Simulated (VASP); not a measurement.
# Hg4Pt (Im-3m) in VASP: relaxation of cell and atoms with PBEsol

Aim: the relaxation of cell and atoms of Hg4Pt with PBEsol.

Everything below comes from runs of VASP 6.6.1. Logs are shortened: lines on timing, memory, paths and dates and some standing lists are left out, and cuts for length are marked.

## Step 1: The cell of the first run

The structure is cubic, space group Im-3m (No. 229). The conventional cell has a = 5.758 Å, b = 5.758 Å, c = 5.758 Å, α = 90.00°, β = 90.00°, γ = 90.00°. Hg (site symmetry -3m) has 2 Pt at 2.49 Å and 6 Hg at 2.88 Å within 3.3 Å. Pt (site symmetry m-3m) has 8 Hg at 2.49 Å within 3.3 Å.

## Step 2: Relaxation of cell and atoms, PBEsol, target pressure 40 GPa, at which the enthalpy is minimised

Contents of INCAR:

```
PREC     = Accurate       # precision mode
ENCUT    = 600            # plane-wave cutoff, eV
EDIFF    = 1E-6           # SCF threshold, eV
ISMEAR   = 0              # smearing method
SIGMA    = 0.1            # smearing width, eV
LREAL    = F              # projectors in reciprocal space
LASPH    = T              # aspherical terms in the spheres
NELM     = 80             # most SCF steps
ALGO     = Fast           # electronic algorithm
ISIF     = 3              # what is computed and relaxed
LWAVE    = F              # write WAVECAR
LCHARG   = F              # write CHGCAR
GGA      = PS             # functional
IBRION   = 2              # ionic algorithm
NSW      = 70             # ionic steps
EDIFFG   = -0.008         # ionic threshold
PSTRESS  = 400.0
```

Contents of KPOINTS:

```
Automatic mesh
0
Gamma
  10 10 10
```

Contents of POSCAR:

```
Hg4Pt
1.0
   -2.8790341654      2.8790341654      2.8790341654
    2.8790341654     -2.8790341654      2.8790341654
    2.8790341654      2.8790341654     -2.8790341654
Hg Pt
4 1
Direct
    0.5000000000      0.5000000000      0.5000000000
    0.5000000000      0.0000000000      0.0000000000
    0.0000000000      0.0000000000      0.5000000000
    0.0000000000      0.5000000000      0.0000000000
    0.0000000000      0.0000000000      0.0000000000
```

Potentials or basis: VASP PAW PBE potentials, release 64 (Hg, Pt).

On the command line:

```console
$ cat potpaw_PBE.64/Hg/POTCAR potpaw_PBE.64/Pt/POTCAR > POTCAR
$ mpirun -np 1 vasp_std > vasp.out
```

OUTCAR:

```text
PREC = Accurate
   ENCUT = 600
   EDIFF = 1E-6
   ISMEAR = 0
   LREAL = F
   LASPH = T
   NELM = 80
   ISIF = 3
   GGA = PS
   IBRION = 2
   NSW = 70
   EDIFFG = -0.008
   PSTRESS = 400.0

 ion  position               nearest neighbor table
   1  0.500  0.500  0.500-   5 2.49   5 2.49   4 2.88   2 2.88   2 2.88   4 2.88   3 2.88   3 2.88

   2  0.500  0.000  0.000-   5 2.49   5 2.49   4 2.88   1 2.88   1 2.88   3 2.88   3 2.88   4 2.88

   3  0.000  0.000  0.500-   5 2.49   5 2.49   4 2.88   1 2.88   2 2.88   4 2.88   2 2.88   1 2.88

   4  0.000  0.500  0.000-   5 2.49   5 2.49   3 2.88   1 2.88   2 2.88   3 2.88   1 2.88   2 2.88

   5  0.000  0.000  0.000-   1 2.49   2 2.49   3 2.49   4 2.49   3 2.49   4 2.49   2 2.49   1 2.49

  LATTYP: Found a body centered cubic cell.
 ALAT       =     5.7580683308

  Lattice vectors:

 A1 = (  -2.8790341654,   2.8790341654,   2.8790341654)
 A2 = (   2.8790341654,  -2.8790341654,   2.8790341654)
 A3 = (   2.8790341654,   2.8790341654,  -2.8790341654)

Analysis of symmetry for initial positions (statically):
=====================================================================
 Subroutine PRICEL returns:
 Original cell was already a primitive cell.

 Routine SETGRP: Setting up the symmetry group for a
 body centered cubic supercell.

 Subroutine GETGRP returns: Found 48 space group operations
 (whereof 48 operations were pure point group operations)
 out of a pool of 48 trial point group operations.

The static configuration has the point symmetry O_h .

Analysis of symmetry for dynamics (positions and initial velocities):
=====================================================================
 Subroutine PRICEL returns:
 Original cell was already a primitive cell.

 Routine SETGRP: Setting up the symmetry group for a
 body centered cubic supercell.

 Subroutine GETGRP returns: Found 48 space group operations
 (whereof 48 operations were pure point group operations)
 out of a pool of 48 trial point group operations.

The dynamic configuration has the point symmetry O_h .

 Subroutine INISYM returns: Found 48 space group operations
 (whereof 48 operations are pure point group operations),
 and found     1 'primitive' translations

----------------------------------------------------------------------------------------

                                     Primitive cell

  volume of cell :      95.4554

  direct lattice vectors                    reciprocal lattice vectors
    -2.879034165  2.879034165  2.879034165     0.000000000  0.173669353  0.173669353
     2.879034165 -2.879034165  2.879034165     0.173669353  0.000000000  0.173669353
     2.879034165  2.879034165 -2.879034165     0.173669353  0.173669353  0.000000000

  length of vectors
     4.986633451  4.986633451  4.986633451     0.245605554  0.245605554  0.245605554

  position of ions in fractional coordinates (direct lattice)
     0.500000000  0.500000000  0.500000000
     0.500000000  0.000000000  0.000000000
     0.000000000  0.000000000  0.500000000
     0.000000000  0.500000000  0.000000000
     0.000000000  0.000000000  0.000000000

  ion indices of the primitive-cell ions
   primitive index   ion index
                 1           1
                 2           2
                 3           3
                 4           4
                 5           5

----------------------------------------------------------------------------------------

 KPOINTS: Automatic mesh

Automatic generation of k-mesh.
 Grid dimensions read from file:
 generate k-points for:   10   10   10

 Generating k-lattice:

  Cartesian coordinates                     Fractional coordinates (reciprocal lattice)
     0.000000000  0.017366935  0.017366935     0.100000000  0.000000000  0.000000000
     0.017366935  0.000000000  0.017366935     0.000000000  0.100000000  0.000000000
     0.017366935  0.017366935  0.000000000     0.000000000  0.000000000  0.100000000

  Length of vectors
     0.024560555  0.024560555  0.024560555

  Shift w.r.t. Gamma in fractional coordinates (k-lattice)
     0.000000000  0.000000000  0.000000000

 Subroutine IBZKPT returns following result:
 ===========================================

 Found     47 irreducible k-points:

 Following reciprocal coordinates:
            Coordinates               Weight
  0.000000  0.000000  0.000000      1.000000
  0.100000  0.000000  0.000000     12.000000
  0.200000  0.000000  0.000000     12.000000
  0.300000  0.000000  0.000000     12.000000
  0.400000  0.000000  0.000000     12.000000
  0.500000  0.000000  0.000000      6.000000
[... 16 lines left out ...]
  0.300000  0.300000  0.100000      8.000000
 -0.300000  0.300000  0.100000     24.000000
 [... further k-points ...]
   k-points           NKPTS =     47   k-points in BZ     NKDIM =     47   number of bands    NBANDS=     34
   number of dos      NEDOS =    301   number of ions     NIONS =      5
   total plane-waves  NPLWV =  64000
   dimension x,y,z NGX =    40 NGY =   40 NGZ =   40
   dimension x,y,z NGXF=    80 NGYF=   80 NGZF=   80
   ions per type =               4   1
   NGX,Y,Z   is equivalent  to a cutoff of  13.34, 13.34, 13.34 a.u.
   NGXF,Y,Z  is equivalent  to a cutoff of  26.67, 26.67, 26.67 a.u.
 SYSTEM =  unknown system
   PREC   = accura    normal or accurate (medium, high low for compatibility)
   ISTART =      0    job   : 0-new  1-cont  2-samecut
   ICHARG =      2    charge: 1-file 2-atom 10-const
   ISPIN  =      1    spin polarized calculation?
   LNONCOLLINEAR =      F non collinear calculations
   LSORBIT =      F    spin-orbit coupling
   LASPH  =      T    aspherical Exc in radial PAW
   ENCUT  =  600.0 eV  44.10 Ry    6.64 a.u.   9.96  9.96  9.96*2*pi/ulx,y,z
   NELM   =     80;   NELMIN=  2; NELMDL= -5     # of ELM steps
   EDIFF  = 0.1E-05   stopping-criterion for ELM
   LREAL  =      F    real-space projection
   EDIFFG = -.8E-02   stopping-criterion for IOM
   NSW    =     70    number of steps for IOM
   IBRION =      2    ionic relax: 0-MD 1-quasi-New 2-CG
   NFREE  =      1    steps in history (QN), initial steepest desc. (CG)
   ISIF   =      3    stress and relaxation
   ISYM   =      2    0-nonsym 1-usesym 2-fastsym
   POTIM  = 0.5000    time-step for ionic-motion
   TEBEG  =    0.0;   TEEND  =   0.0 temperature during run
   PSTRESS=  400.0 pullay stress
   NELECT =      58.0000    total number of electrons
   NUPDOWN=      -1.0000    fix difference up-down
   EMIN   =  10.00;   EMAX   =-10.00  energy-range for DOS
   EFERMI =   0.00;   METHOD = LEGACY
   ISMEAR =     0;   SIGMA  =   0.10  broadening in eV -4-tet -1-fermi 0-gaus
   EFERMI_NEDOS =   21; number of points for ismear=-14 and -15
   IALGO  =     68    algorithm
   IMIX   =      4    mixing-type and parameters
     AMIX     =   0.40;   BMIX     =  1.00
     AMIX_MAG =   1.60;   BMIX_MAG =  1.00
  volume/ion in A,a.u.               =      19.09       128.83
  Fermi-wavevector in a.u.,A,eV,Ry     =   1.386598  2.620291 26.159309  1.922655
  Thomas-Fermi vector in A             =   2.510899
   LORBIT       =      0    0 simple, 1 ext, 2 COOP (PROOUT), +10 PAW based schemes
   GGA     = PS    functional components
   LHFCALC =     F    Hartree Fock is set to
   AEXX    =    0.0000 exact exchange contribution
   IVDW    =     0    specifies the selected vdW correction
   LEPSILON=     F    determine dielectric tensor
   LRPA    =     F    only Hartree local field effects (RPA)
 conjugate gradient relaxation of ions
 non-spin polarized calculation
 RMM-DIIS sequential band-by-band and
 Gauss-broadening in eV      SIGMA  =   0.10
  energy-cutoff  :      600.00
  volume of cell :       95.46
 maximum number of plane-waves:      3252
   NGX = 19   NGY = 19   NGZ = 19

--------------------------------------- Ionic step        1  -------------------------------------------

 number of electron      57.9999993 magnetization

 Free energy of the ion-electron system (eV)
  ---------------------------------------------------
  ext. energy  EPLUGINS =         0.00000000
  ---------------------------------------------------
  free energy    TOTEN  =        -7.30451407 eV

  energy without entropy =       -7.29732041  energy(sigma->0) =       -7.30091724

------------------------ aborting loop because EDIFF is reached ----------------------------------------

  FORCE on cell =-STRESS in cart. coord.  units (eV):
  Direction    XX          YY          ZZ          XY          YZ          ZX
  --------------------------------------------------------------------------------------
  -------------------------------------------------------------------------------------
  Total       23.7285593     23.7285593     23.7285593      0.0000000      0.0000000      0.0000000
  in kB      398.2735873    398.2735873    398.2735873      0.0000000      0.0000000      0.0000000
  external PRESSURE =      -1.7264127 kB  Pullay stress =     400.0000000 kB

 VOLUME and BASIS-vectors are now :
 -----------------------------------------------------------------------------
  energy-cutoff  :      600.00
  volume of cell :       95.46
      direct lattice vectors                 reciprocal lattice vectors
    -2.879034165  2.879034165  2.879034165     0.000000000  0.173669353  0.173669353
     2.879034165 -2.879034165  2.879034165     0.173669353  0.000000000  0.173669353
     2.879034165  2.879034165 -2.879034165     0.173669353  0.173669353  0.000000000
[... 52 lines left out ...]
  FREE ENERGIE OF THE ION-ELECTRON SYSTEM (eV)
  ---------------------------------------------------
  free  energy   TOTEN  =        -7.2331906801 eV

  energy  without entropy=       -7.2259736362  energy(sigma->0) =       -7.22958216

  enthalpy is  TOTEN    =        16.5273438294 eV   P V=       23.7605345095

--------------------------------------- Ionic step        3  -------------------------------------------

 number of electron      57.9999994 magnetization

 Free energy of the ion-electron system (eV)
  ---------------------------------------------------
  ext. energy  EPLUGINS =         0.00000000
  ---------------------------------------------------
  free energy    TOTEN  =        -7.29007663 eV

  energy without entropy =       -7.28287718  energy(sigma->0) =       -7.28647690

 E-fermi :   5.0538     XC(G=0): -11.9788

 val. band max:        5.0253264741   @ k =   0.1000   0.1000   0.0000
 cond. band min:       5.1203813609   @ k =   0.1000   0.0000   0.0000
 fundamental gap:      0.0950548868
 Fermi energy:         5.0538352778

 k-point     1 :       0.0000    0.0000    0.0000
  band No.  band energies     occupation
      1      -6.1937      2.00000
      2      -4.5273      2.00000
      3      -4.5273      2.00000
      4      -4.4797      2.00000
      5      -4.4797      2.00000
      6      -4.4797      2.00000
[... 877 lines left out ...]
     33      10.2363      0.00000
     34      10.6201      0.00000

 [... further k-points ...]

------------------------ aborting loop because EDIFF is reached ----------------------------------------

  FORCE on cell =-STRESS in cart. coord.  units (eV):
  Direction    XX          YY          ZZ          XY          YZ          ZX
  --------------------------------------------------------------------------------------
  -------------------------------------------------------------------------------------
  Total       23.8333672     23.8333672     23.8333672     -0.0000000     -0.0000000     -0.0000000
  in kB      400.2757104    400.2757104    400.2757104     -0.0000000     -0.0000000     -0.0000000
  external PRESSURE =       0.2757104 kB  Pullay stress =     400.0000000 kB

 VOLUME and BASIS-vectors are now :
 -----------------------------------------------------------------------------
  energy-cutoff  :      600.00
  volume of cell :       95.40
      direct lattice vectors                 reciprocal lattice vectors
    -2.878451521  2.878451521  2.878451521     0.000000000  0.173704506  0.173704506
     2.878451521 -2.878451521  2.878451521     0.173704506  0.000000000  0.173704506
     2.878451521  2.878451521 -2.878451521     0.173704506  0.173704506  0.000000000

 POSITION                                       TOTAL-FORCE (eV/Angst)
 -----------------------------------------------------------------------------------
      1.43923      1.43923      1.43923        -0.000000     -0.000000      0.000000
     -1.43923      1.43923      1.43923         0.000000     -0.000000      0.000000
      1.43923      1.43923     -1.43923        -0.000000      0.000000     -0.000000
      1.43923     -1.43923      1.43923         0.000000     -0.000000     -0.000000
      0.00000      0.00000     -0.00000        -0.000000      0.000000     -0.000000
 -----------------------------------------------------------------------------------
    total drift:                                0.000000     -0.000000      0.000000

  FREE ENERGIE OF THE ION-ELECTRON SYSTEM (eV)
  ---------------------------------------------------
  free  energy   TOTEN  =        -7.2900766250 eV

  energy  without entropy=       -7.2828771756  energy(sigma->0) =       -7.28647690

  enthalpy is  TOTEN    =        16.5268741222 eV   P V=       23.8169507472

 reached required accuracy - stopping structural energy minimisation
```

Wall time 3.8 min (1 thread of Intel Xeon Platinum 8488C (Sapphire Rapids), shared host); peak memory 0.35 GiB.

What came out:

| Item | Value |
| --- | --- |
| Free energy | -7.2901 eV |
| Relaxed volume | 19.08 Å³/atom |
| Relaxed cell | a = 4.986 Å, b = 4.986 Å, c = 4.986 Å, α = 109.47°, β = 109.47°, γ = 109.47° |
| Space group after relaxing (to 0.1 Å) | Im-3m (No. 229) |
| Energy change on relaxing (the run minimises the enthalpy) | +2.9 meV/atom |
| Ionic steps | 3 |
| Pressure after relaxing | 40.0 GPa |
| Band gap on the k mesh | zero (bands 29 and 30 overlap by 0.89 eV) |

Step by step:
| step | energy change (eV) | largest force (eV/Å) | pressure (GPa) | volume (Å³) |
| --- | --- | --- | --- | --- |
| 1 | 0.0000 | 0.0000 | 39.83 | 95.46 |
| 2 | 0.0713 | 0.0000 | 40.68 | 95.17 |
| 3 | 0.0144 | 0.0000 | 40.03 | 95.40 |

Final structure:
```
Hg Pt
1.0
    -2.87845    2.87845    2.87845
     2.87845   -2.87845    2.87845
     2.87845    2.87845   -2.87845
Hg Pt
4 1
Cartesian
  1.4392 1.4392 1.4392
  -1.4392 1.4392 1.4392
  1.4392 1.4392 -1.4392
  1.4392 -1.4392 1.4392
  0.0000 0.0000 0.0000
```

Levels at points of the mesh, in eV from the Fermi level:
```tsv
k point	band 25	band 26	band 27	band 28	band 29	band 30	band 31	band 32	band 33	band 34
(0.00, 0.00, 0.00)	-2.08	-2.08	-0.08	-0.08	-0.08	0.94	0.94	0.94	3.63	3.63
(0.50, 0.00, 0.00)	-3.45	-2.67	-2.50	-1.90	0.15	1.88	1.88	4.44	5.55	5.87
(0.50, 0.50, 0.50)	-4.49	-4.49	-2.97	-2.97	-2.97	-0.69	-0.69	5.29	6.29	6.29
```

Caveat: the cell is relaxed towards a set pressure, so the run minimises the enthalpy, not the energy; the PAW data sets were made with another functional, which shifts forces and pressure a little; spin-orbit coupling is left out, which moves the levels of the heavy elements.

The gap in the log of VASP goes by the Fermi energy; the results here count the filled bands.